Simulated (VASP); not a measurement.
# CsLaCdTe3 (Cmcm) in VASP: further runs

The runs below take CsLaCdTe3 through single point, with r2SCAN.

Everything below comes from runs of VASP 6.6.1. Logs are shortened: lines on timing, memory, paths and dates and some standing lists are left out, and cuts for length are marked.

**1. The cell of the first run**

It takes space group Cmcm (No. 63, orthorhombic). The conventional cell has a = 4.762 Å, b = 17.265 Å, c = 12.462 Å, α = 90.00°, β = 90.00°, γ = 90.00°. Within 5.2 Å of Cs (site symmetry m2m) lie 8 Te at 3.98 to 4.41 Å and 3 Cd at 4.43 to 4.90 Å and 2 Cs at 4.76 Å. La (site symmetry 2/m) has 6 Te at 3.26 to 3.30 Å and 4 Cd at 3.97 Å within 4.3 Å. Within 3.7 Å of Cd (site symmetry m2m) lie 4 Te at 2.82 to 2.93 Å. Within 3.9 Å of Te (site symmetry m2m) lie 2 Cd at 2.93 Å and 2 La at 3.30 Å. Te (site symmetry m) has 1 Cd at 2.82 Å and 2 La at 3.26 Å within 3.7 Å.

**2. Single point, r2SCAN**

File POSCAR:

```
CsLaCdTe3
1.0
    2.3808009200     -8.6325493900      0.0000000000
    2.3808009200      8.6325493900      0.0000000000
    0.0000000000      0.0000000000     12.4620164900
Cs La Cd Te
2 2 2 6
Direct
    0.2519790282      0.7480209718      0.2500000000
    0.7480209718      0.2519790282      0.7500000000
    0.0000000000      0.0000000000      0.5000000000
    0.0000000000      0.0000000000      0.0000000000
    0.5356884779      0.4643115221      0.2500000000
    0.4643115221      0.5356884779      0.7500000000
    0.9366999843      0.0633000157      0.2500000000
    0.0633000157      0.9366999843      0.7500000000
    0.6222305844      0.3777694156      0.4417441526
    0.3777694156      0.6222305844      0.9417441526
    0.3777694156      0.6222305844      0.5582558474
    0.6222305844      0.3777694156      0.0582558474
```

File INCAR.step1:

```
  PREC = Accurate
  ENCUT = 550
  ISMEAR = -1
  SIGMA = 0.02
  LREAL = False
  LASPH = True
  NELM = 200
  NBANDS = 62
  GGA = PE
  ALGO = Normal
  EDIFF = 1E-5
  LWAVE = True
  LCHARG = False
  GGA_COMPAT = False
  LMAXMIX = 6
  KPAR = 4
```

File INCAR.step2:

```
  PREC = Accurate
  ENCUT = 550
  EDIFF = 1E-6
  ISMEAR = -1
  SIGMA = 0.02
  LREAL = False
  LASPH = True
  NELM = 200
  ALGO = Normal
  ISIF = 2
  LWAVE = False
  LCHARG = True
  METAGGA = R2SCAN
  LMIXTAU = True
  LVHAR = True
  NBANDS = 62
  ISTART = 1
  GGA_COMPAT = False
  LMAXMIX = 6
  KPAR = 4
```

File KPOINTS:

```
Automatic mesh
0
Gamma
  6 6 4
```

Potentials or basis: VASP PAW PBE potentials, release 64 (Cs_sv, La, Cd, Te).

The run is started by

```console
$ cat potpaw_PBE.64/Cs_sv/POTCAR potpaw_PBE.64/La/POTCAR potpaw_PBE.64/Cd/POTCAR potpaw_PBE.64/Te/POTCAR > POTCAR
$ cp INCAR.step1 INCAR
$ mpirun -np 4 vasp_std > vasp.out
$ cp INCAR.step2 INCAR
$ mpirun -np 4 vasp_std > vasp.out
```

OUTCAR:

```text
PREC = Accurate
   ENCUT = 550
   EDIFF = 1E-6
   ISMEAR = -1
   LREAL = False
   LASPH = True
   NELM = 200
   ISIF = 2
   METAGGA = R2SCAN
   ISTART = 1

 ion  position               nearest neighbor table
   1  0.252  0.748  0.250-
   2  0.748  0.252  0.750-
   3  0.000  0.000  0.500-   9 3.26  11 3.26   9 3.26  11 3.26   7 3.30   8 3.30
   4  0.000  0.000  0.000-  12 3.26  10 3.26  12 3.26  10 3.26   7 3.30   8 3.30
   5  0.536  0.464  0.250-   9 2.82  12 2.82   7 2.93   7 2.93
   6  0.464  0.536  0.750-  10 2.82  11 2.82   8 2.93   8 2.93
   7  0.937  0.063  0.250-   5 2.93   5 2.93   4 3.30   3 3.30
   8  0.063  0.937  0.750-   6 2.93   6 2.93   4 3.30   3 3.30
   9  0.622  0.378  0.442-   5 2.82   3 3.26   3 3.26
  10  0.378  0.622  0.942-   6 2.82   4 3.26   4 3.26
  11  0.378  0.622  0.558-   6 2.82   3 3.26   3 3.26
  12  0.622  0.378  0.058-   5 2.82   4 3.26   4 3.26

  LATTYP: Found a base centered orthorhombic cell.
 ALAT       =     4.7616018400
 B/A-ratio  =     3.6259014004
 C/A-ratio  =     2.6171899518

  Lattice vectors:

 A1 = (   2.3808009200,  -8.6325493900,   0.0000000000)
 A2 = (   2.3808009200,   8.6325493900,   0.0000000000)
 A3 = (   0.0000000000,   0.0000000000,  12.4620164900)

Analysis of symmetry for initial positions (statically):
=====================================================================
 Subroutine PRICEL returns:
 Original cell was already a primitive cell.

 Routine SETGRP: Setting up the symmetry group for a
 base centered orthorhombic supercell.

 Subroutine GETGRP returns: Found  8 space group operations
 (whereof  4 operations were pure point group operations)
 out of a pool of  8 trial point group operations.

The static configuration has the point symmetry C_2h.
 The point group associated with its full space group is D_2h.

Analysis of symmetry for dynamics (positions and initial velocities):
=====================================================================
 Subroutine PRICEL returns:
 Original cell was already a primitive cell.

 Routine SETGRP: Setting up the symmetry group for a
 base centered orthorhombic supercell.

 Subroutine GETGRP returns: Found  8 space group operations
 (whereof  4 operations were pure point group operations)
 out of a pool of  8 trial point group operations.

The dynamic configuration has the point symmetry C_2h.
 The point group associated with its full space group is D_2h.

 Subroutine INISYM returns: Found  8 space group operations
 (whereof  4 operations are pure point group operations),
 and found     1 'primitive' translations

----------------------------------------------------------------------------------------

                                     Primitive cell

  volume of cell :     512.2482

  direct lattice vectors                    reciprocal lattice vectors
     2.380800920 -8.632549390  0.000000000     0.210013360 -0.057920317  0.000000000
     2.380800920  8.632549390  0.000000000     0.210013360  0.057920317  0.000000000
     0.000000000  0.000000000 12.462016490     0.000000000  0.000000000  0.080243835

  length of vectors
     8.954837910  8.954837910 12.462016490     0.217854021  0.217854021  0.080243835

  position of ions in fractional coordinates (direct lattice)
     0.251979028  0.748020972  0.250000000
     0.748020972  0.251979028  0.750000000
     0.000000000  0.000000000  0.500000000
     0.000000000  0.000000000  0.000000000
     0.535688478  0.464311522  0.250000000
     0.464311522  0.535688478  0.750000000
     0.936699984  0.063300016  0.250000000
     0.063300016  0.936699984  0.750000000
     0.622230584  0.377769416  0.441744153
     0.377769416  0.622230584  0.941744153
     0.377769416  0.622230584  0.558255847
     0.622230584  0.377769416  0.058255847

  ion indices of the primitive-cell ions
   primitive index   ion index
                 1           1
                 2           2
                 3           3
                 4           4
                 5           5
                 6           6
                 7           7
                 8           8
                 9           9
                10          10
                11          11
                12          12

----------------------------------------------------------------------------------------

 KPOINTS: Automatic mesh

Automatic generation of k-mesh.
 Grid dimensions read from file:
 generate k-points for:    6    6    4

 Generating k-lattice:

  Cartesian coordinates                     Fractional coordinates (reciprocal lattice)
     0.035002227 -0.009653386  0.000000000     0.166666667  0.000000000  0.000000000
     0.035002227  0.009653386  0.000000000     0.000000000  0.166666667  0.000000000
     0.000000000  0.000000000  0.020060959     0.000000000  0.000000000  0.250000000

  Length of vectors
     0.036309003  0.036309003  0.020060959

  Shift w.r.t. Gamma in fractional coordinates (k-lattice)
     0.000000000  0.000000000  0.000000000

 Subroutine IBZKPT returns following result:
 ===========================================

 Found     39 irreducible k-points:

 Following reciprocal coordinates:
            Coordinates               Weight
  0.000000  0.000000  0.000000      1.000000
  0.166667 -0.000000  0.000000      4.000000
  0.333333  0.000000  0.000000      4.000000
  0.500000  0.000000  0.000000      2.000000
  0.166667  0.166667  0.000000      2.000000
  0.333333  0.166667  0.000000      4.000000
[... 16 lines left out ...]
  0.333333  0.333333  0.250000      4.000000
  0.500000  0.333333  0.250000      8.000000
 [... further k-points ...]
   k-points           NKPTS =     39   k-points in BZ     NKDIM =     39   number of bands    NBANDS=     62
   number of dos      NEDOS =    301   number of ions     NIONS =     12
   total plane-waves  NPLWV = 470400
   dimension x,y,z NGX =    70 NGY =   70 NGZ =   96
   dimension x,y,z NGXF=   140 NGYF=  140 NGZF=  192
   ions per type =               2   2   2   6
   NGX,Y,Z   is equivalent  to a cutoff of  13.00, 13.00, 12.81 a.u.
   NGXF,Y,Z  is equivalent  to a cutoff of  25.99, 25.99, 25.61 a.u.
 SYSTEM =  unknown system
   PREC   = accura    normal or accurate (medium, high low for compatibility)
   ISTART =      1    job   : 0-new  1-cont  2-samecut
   ICHARG =      0    charge: 1-file 2-atom 10-const
   ISPIN  =      1    spin polarized calculation?
   LNONCOLLINEAR =      F non collinear calculations
   LSORBIT =      F    spin-orbit coupling
   LASPH  =      T    aspherical Exc in radial PAW
   ENCUT  =  550.0 eV  40.42 Ry    6.36 a.u.  17.12 17.12 23.83*2*pi/ulx,y,z
   NELM   =    200;   NELMIN=  2; NELMDL=  0     # of ELM steps
   EDIFF  = 0.1E-05   stopping-criterion for ELM
   LREAL  =      F    real-space projection
   EDIFFG = 0.1E-04   stopping-criterion for IOM
   NSW    =      0    number of steps for IOM
   IBRION =     -1    ionic relax: 0-MD 1-quasi-New 2-CG
   NFREE  =      0    steps in history (QN), initial steepest desc. (CG)
   ISIF   =      2    stress and relaxation
   ISYM   =      2    0-nonsym 1-usesym 2-fastsym
   POTIM  = 0.5000    time-step for ionic-motion
   TEBEG  =    0.0;   TEEND  =   0.0 temperature during run
   PSTRESS=    0.0 pullay stress
   NELECT =     100.0000    total number of electrons
   NUPDOWN=      -1.0000    fix difference up-down
   EMIN   =  10.00;   EMAX   =-10.00  energy-range for DOS
   EFERMI =   0.00;   METHOD = LEGACY
   ISMEAR =    -1;   SIGMA  =   0.02  broadening in eV -4-tet -1-fermi 0-gaus
   EFERMI_NEDOS =   21; number of points for ismear=-14 and -15
   IALGO  =     38    algorithm
   IMIX   =      4    mixing-type and parameters
     AMIX     =   0.40;   BMIX     =  1.00
     AMIX_MAG =   1.60;   BMIX_MAG =  1.00
  volume/ion in A,a.u.               =      42.69       288.07
  Fermi-wavevector in a.u.,A,eV,Ry     =   0.949689  1.794652 12.271216  0.901909
  Thomas-Fermi vector in A             =   2.077995
   LORBIT       =      0    0 simple, 1 ext, 2 COOP (PROOUT), +10 PAW based schemes
   METAGGA = R2SCAN    functional components
   LHFCALC =     F    Hartree Fock is set to
   AEXX    =    0.0000 exact exchange contribution
   IVDW    =     0    specifies the selected vdW correction
   LEPSILON=     F    determine dielectric tensor
   LRPA    =     F    only Hartree local field effects (RPA)
 non-spin polarized calculation
  energy-cutoff  :      550.00
  volume of cell :      512.25
 maximum number of plane-waves:     15042
 NGX is ok and might be reduce to    70
   NGX = 35   NGY = 35   NGZ = 47

 number of electron     100.0000006 magnetization

 Free energy of the ion-electron system (eV)
  ---------------------------------------------------
  ext. energy  EPLUGINS =         0.00000000
  ---------------------------------------------------
  free energy    TOTEN  =      -318.87249854 eV

  energy without entropy =     -318.87249854  energy(sigma->0) =     -318.87249854

 E-fermi :   2.6495     XC(G=0):  -8.4079

 val. band max:        2.2496394125   @ k =   0.0000   0.0000   0.0000
 cond. band min:       4.4005743094   @ k =   0.0000   0.0000   0.0000
 fundamental gap:      2.1509348969
 Fermi energy:         2.6495326662

 k-point     1 :       0.0000    0.0000    0.0000
  band No.  band energies     occupation
      1     -31.1377      2.00000
      2     -31.1376      2.00000
      3     -19.6508      2.00000
      4     -19.6505      2.00000
      5     -14.5236      2.00000
      6     -14.4849      2.00000
[... 54 lines left out ...]
     61       5.2791      0.00000
     62       5.3668      0.00000

 k-point     2 :       0.1667   -0.0000    0.0000
  band No.  band energies     occupation
      1     -31.1367      2.00000
      2     -31.1365      2.00000
      3     -19.6473      2.00000
      4     -19.6470      2.00000
      5     -14.5196      2.00000
      6     -14.4813      2.00000
[... 54 lines left out ...]
     61       5.2718      0.00000
     62       5.3029      0.00000

 k-point     3 :       0.3333    0.0000    0.0000
  band No.  band energies     occupation
      1     -31.1345      2.00000
      2     -31.1344      2.00000
      3     -19.6402      2.00000
      4     -19.6400      2.00000
      5     -14.5122      2.00000
      6     -14.4754      2.00000
[... 1354 lines left out ...]
     61       5.2732      0.00000
     62       5.2909      0.00000

 k-point    24 :       0.5000    0.3333    0.2500
  band No.  band energies     occupation
      1     -31.1366      2.00000
      2     -31.1365      2.00000
      3     -19.6472      2.00000
      4     -19.6470      2.00000
      5     -14.5140      2.00000
      6     -14.4869      2.00000
[... 54 lines left out ...]
     61       5.2838      0.00000
     62       5.3150      0.00000

 [... further k-points ...]
[... 5 lines left out ...]
  --------------------------------------------------------------------------------------
  -------------------------------------------------------------------------------------
  Total       -2.5911973     -1.5617101     -2.5404232      0.0000000     -0.0000000      0.0000000
  in kB       -8.1045815     -4.8846172     -7.9457735      0.0000000     -0.0000000      0.0000000
  external PRESSURE =      -6.9783241 kB  Pullay stress =       0.0000000 kB

 VOLUME and BASIS-vectors are now :
 -----------------------------------------------------------------------------
  energy-cutoff  :      550.00
  volume of cell :      512.25
      direct lattice vectors                 reciprocal lattice vectors
     2.380800920 -8.632549390  0.000000000     0.210013360 -0.057920317  0.000000000
     2.380800920  8.632549390  0.000000000     0.210013360  0.057920317  0.000000000
     0.000000000  0.000000000 12.462016490     0.000000000  0.000000000  0.080243835

 POSITION                                       TOTAL-FORCE (eV/Angst)
 -----------------------------------------------------------------------------------
      2.38080      4.28211      3.11550         0.000000      0.005536      0.000000
      2.38080     -4.28211      9.34651         0.000000     -0.005536      0.000000
      0.00000      0.00000      6.23101        -0.000000     -0.000000      0.000000
      0.00000      0.00000      0.00000         0.000000     -0.000000      0.000000
      2.38080     -0.61617      3.11550         0.000000      0.006048      0.000000
      2.38080      0.61617      9.34651         0.000000     -0.006048      0.000000
      2.38080     -7.53967      3.11550         0.000000      0.011457      0.000000
      2.38080      7.53967      9.34651         0.000000     -0.011457      0.000000
      2.38080     -2.11032      5.50502         0.000000     -0.003692      0.013743
      2.38080      2.11032     11.73603         0.000000      0.003692      0.013743
      2.38080      2.11032      6.95699         0.000000      0.003692     -0.013743
      2.38080     -2.11032      0.72599         0.000000     -0.003692     -0.013743
 -----------------------------------------------------------------------------------
    total drift:                                0.000000     -0.000000      0.000000

  FREE ENERGIE OF THE ION-ELECTRON SYSTEM (eV)
  ---------------------------------------------------
  free  energy   TOTEN  =      -318.8724985431 eV

  energy  without entropy=     -318.8724985430  energy(sigma->0) =     -318.87249854
```

Run time: 33 min. Hardware: 4 MPI ranks of Intel Xeon 6975P-C (Granite Rapids), shared host; peak memory 2 GiB.

What came out:

* Free energy: -318.8725 eV
* Pressure: -0.7 GPa
* Largest force: 0.014 eV/Å
* Band gap on the k mesh: 2.15 eV, direct

Forces on the atoms (eV/Å):
```
Cs   0.000  0.006  0.000
Cs   0.000 -0.006  0.000
La   0.000  0.000  0.000
La   0.000  0.000  0.000
Cd   0.000  0.006  0.000
Cd   0.000 -0.006  0.000
Te   0.000  0.011  0.000
Te   0.000 -0.011  0.000
Te   0.000 -0.004  0.014
Te   0.000  0.004  0.014
Te   0.000  0.004 -0.014
Te   0.000 -0.004 -0.014
```

Stress tensor (GPa, compression positive):
```
-0.81  0.00  0.00
 0.00 -0.49  0.00
 0.00  0.00 -0.79
```

Caveat: the PAW data sets were made with another functional, which shifts forces and pressure a little; spin-orbit coupling is left out, which moves the levels of the heavy elements.

**3. Single point, r2SCAN**

This run uses another cell than the first one, of 40.22 Å³/atom, 0.942 times its volume.

File POSCAR:

```
CsLaCdTe3
1.0
    2.3341064600     -8.4632398800      0.0000000000
    2.3341064600      8.4632398800      0.0000000000
    0.0000000000      0.0000000000     12.2175999500
Cs La Cd Te
2 2 2 6
Direct
    0.2527331331      0.7472668669      0.2500000000
    0.7472668669      0.2527331331      0.7500000000
    0.0000000000      0.0000000000      0.5000000000
    0.0000000000      0.0000000000      0.0000000000
    0.5377572570      0.4622427430      0.2500000000
    0.4622427430      0.5377572570      0.7500000000
    0.9348486476      0.0651513524      0.2500000000
    0.0651513524      0.9348486476      0.7500000000
    0.6267752796      0.3732247204      0.4439342164
    0.3732247204      0.6267752796      0.9439342164
    0.3732247204      0.6267752796      0.5560657836
    0.6267752796      0.3732247204      0.0560657836
```

File INCAR.step1:

```
SYSTEM = CsLaCdTe3
  ALGO = Normal
  EDIFF = 1E-5
  ENCUT = 550
  GGA = PE
  GGA_COMPAT = .False.
  ISMEAR = -1
  KPAR = 4
  LASPH = .True.
  LCHARG = .False.
  LMAXMIX = 6
  LREAL = .False.
  LWAVE = .True.
  NBANDS = 62
  NELM = 200
  PREC = Accurate
  SIGMA = 0.02
```

File INCAR.step2:

```
SYSTEM = CsLaCdTe3
  ALGO = Normal
  EDIFF = 1E-6
  ENCUT = 550
  GGA_COMPAT = .False.
  ISIF = 2
  ISMEAR = -1
  ISTART = 1
  KPAR = 4
  LASPH = .True.
  LCHARG = .False.
  LMAXMIX = 6
  LMIXTAU = .True.
  LREAL = .False.
  LWAVE = .False.
  METAGGA = R2SCAN
  NBANDS = 62
  NELM = 200
  PREC = Accurate
  SIGMA = 0.02
```

File KPOINTS:

```
k-points
0
Gamma
  6 6 4
  0 0 0
```

Potentials or basis: VASP PAW PBE potentials, release 64 (Cs_sv, La, Cd, Te).

The run is started by

```console
$ cat potpaw_PBE.64/Cs_sv/POTCAR potpaw_PBE.64/La/POTCAR potpaw_PBE.64/Cd/POTCAR potpaw_PBE.64/Te/POTCAR > POTCAR
$ cp INCAR.step1 INCAR
$ mpirun -np 4 vasp_std > vasp.out
$ cp INCAR.step2 INCAR
$ mpirun -np 4 vasp_std > vasp.out
```

It took 38 min on 4 MPI ranks of Intel Xeon 6975P-C (Granite Rapids), shared host; peak memory 1.9 GiB.

Results (log left out):

| Quantity | Value |
| --- | --- |
| Free energy | -318.8996 eV |
| Pressure | 0.4 GPa |
| Largest force | 0.027 eV/Å |
| Band gap on the k mesh | 2.13 eV, direct |

Forces in eV/Å, atoms in the order of the input:
```
Cs   0.000 -0.004  0.000
Cs   0.000  0.004  0.000
La   0.000  0.000  0.000
La   0.000  0.000  0.000
Cd   0.000  0.004  0.000
Cd   0.000 -0.004  0.000
Te   0.000  0.006  0.000
Te   0.000 -0.006  0.000
Te   0.000  0.000  0.027
Te   0.000  0.000  0.027
Te   0.000  0.000 -0.027
Te   0.000  0.000 -0.027
```

Stress tensor (GPa, compression positive):
```
0.42 0.00 0.00
0.00 0.29 0.00
0.00 0.00 0.49
```

Levels at points of the mesh, in eV from the valence-band top:
| k point | band 46 | band 47 | band 48 | band 49 | band 50 | band 51 | band 52 | band 53 | band 54 | band 55 |
| --- | --- | --- | --- | --- | --- | --- | --- | --- | --- | --- |
| (0.00, 0.00, 0.00) | -0.44 | -0.19 | -0.14 | -0.12 | 0.00 | 2.13 | 2.57 | 2.59 | 2.61 | 2.93 |
| (0.50, 0.00, 0.00) | -1.05 | -0.90 | -0.84 | -0.64 | -0.56 | 2.47 | 2.78 | 2.79 | 2.80 | 2.85 |
| (0.50, 0.50, 0.00) | -0.78 | -0.62 | -0.26 | -0.16 | -0.13 | 2.16 | 2.35 | 2.54 | 2.59 | 2.90 |
| (0.00, 0.00, 0.50) | -0.97 | -0.23 | -0.23 | -0.08 | -0.08 | 2.42 | 2.42 | 2.71 | 2.71 | 2.91 |
| (0.50, 0.00, 0.50) | -1.09 | -0.90 | -0.90 | -0.55 | -0.55 | 2.56 | 2.56 | 2.65 | 2.65 | 2.96 |
| (0.50, 0.50, 0.50) | -0.72 | -0.50 | -0.50 | -0.20 | -0.20 | 2.32 | 2.32 | 2.50 | 2.50 | 2.94 |

Caveat: the PAW data sets were made with another functional, which shifts forces and pressure a little; spin-orbit coupling is left out, which moves the levels of the heavy elements. r2SCAN opens gaps a little over a GGA but as a rule still falls short of measured ones.
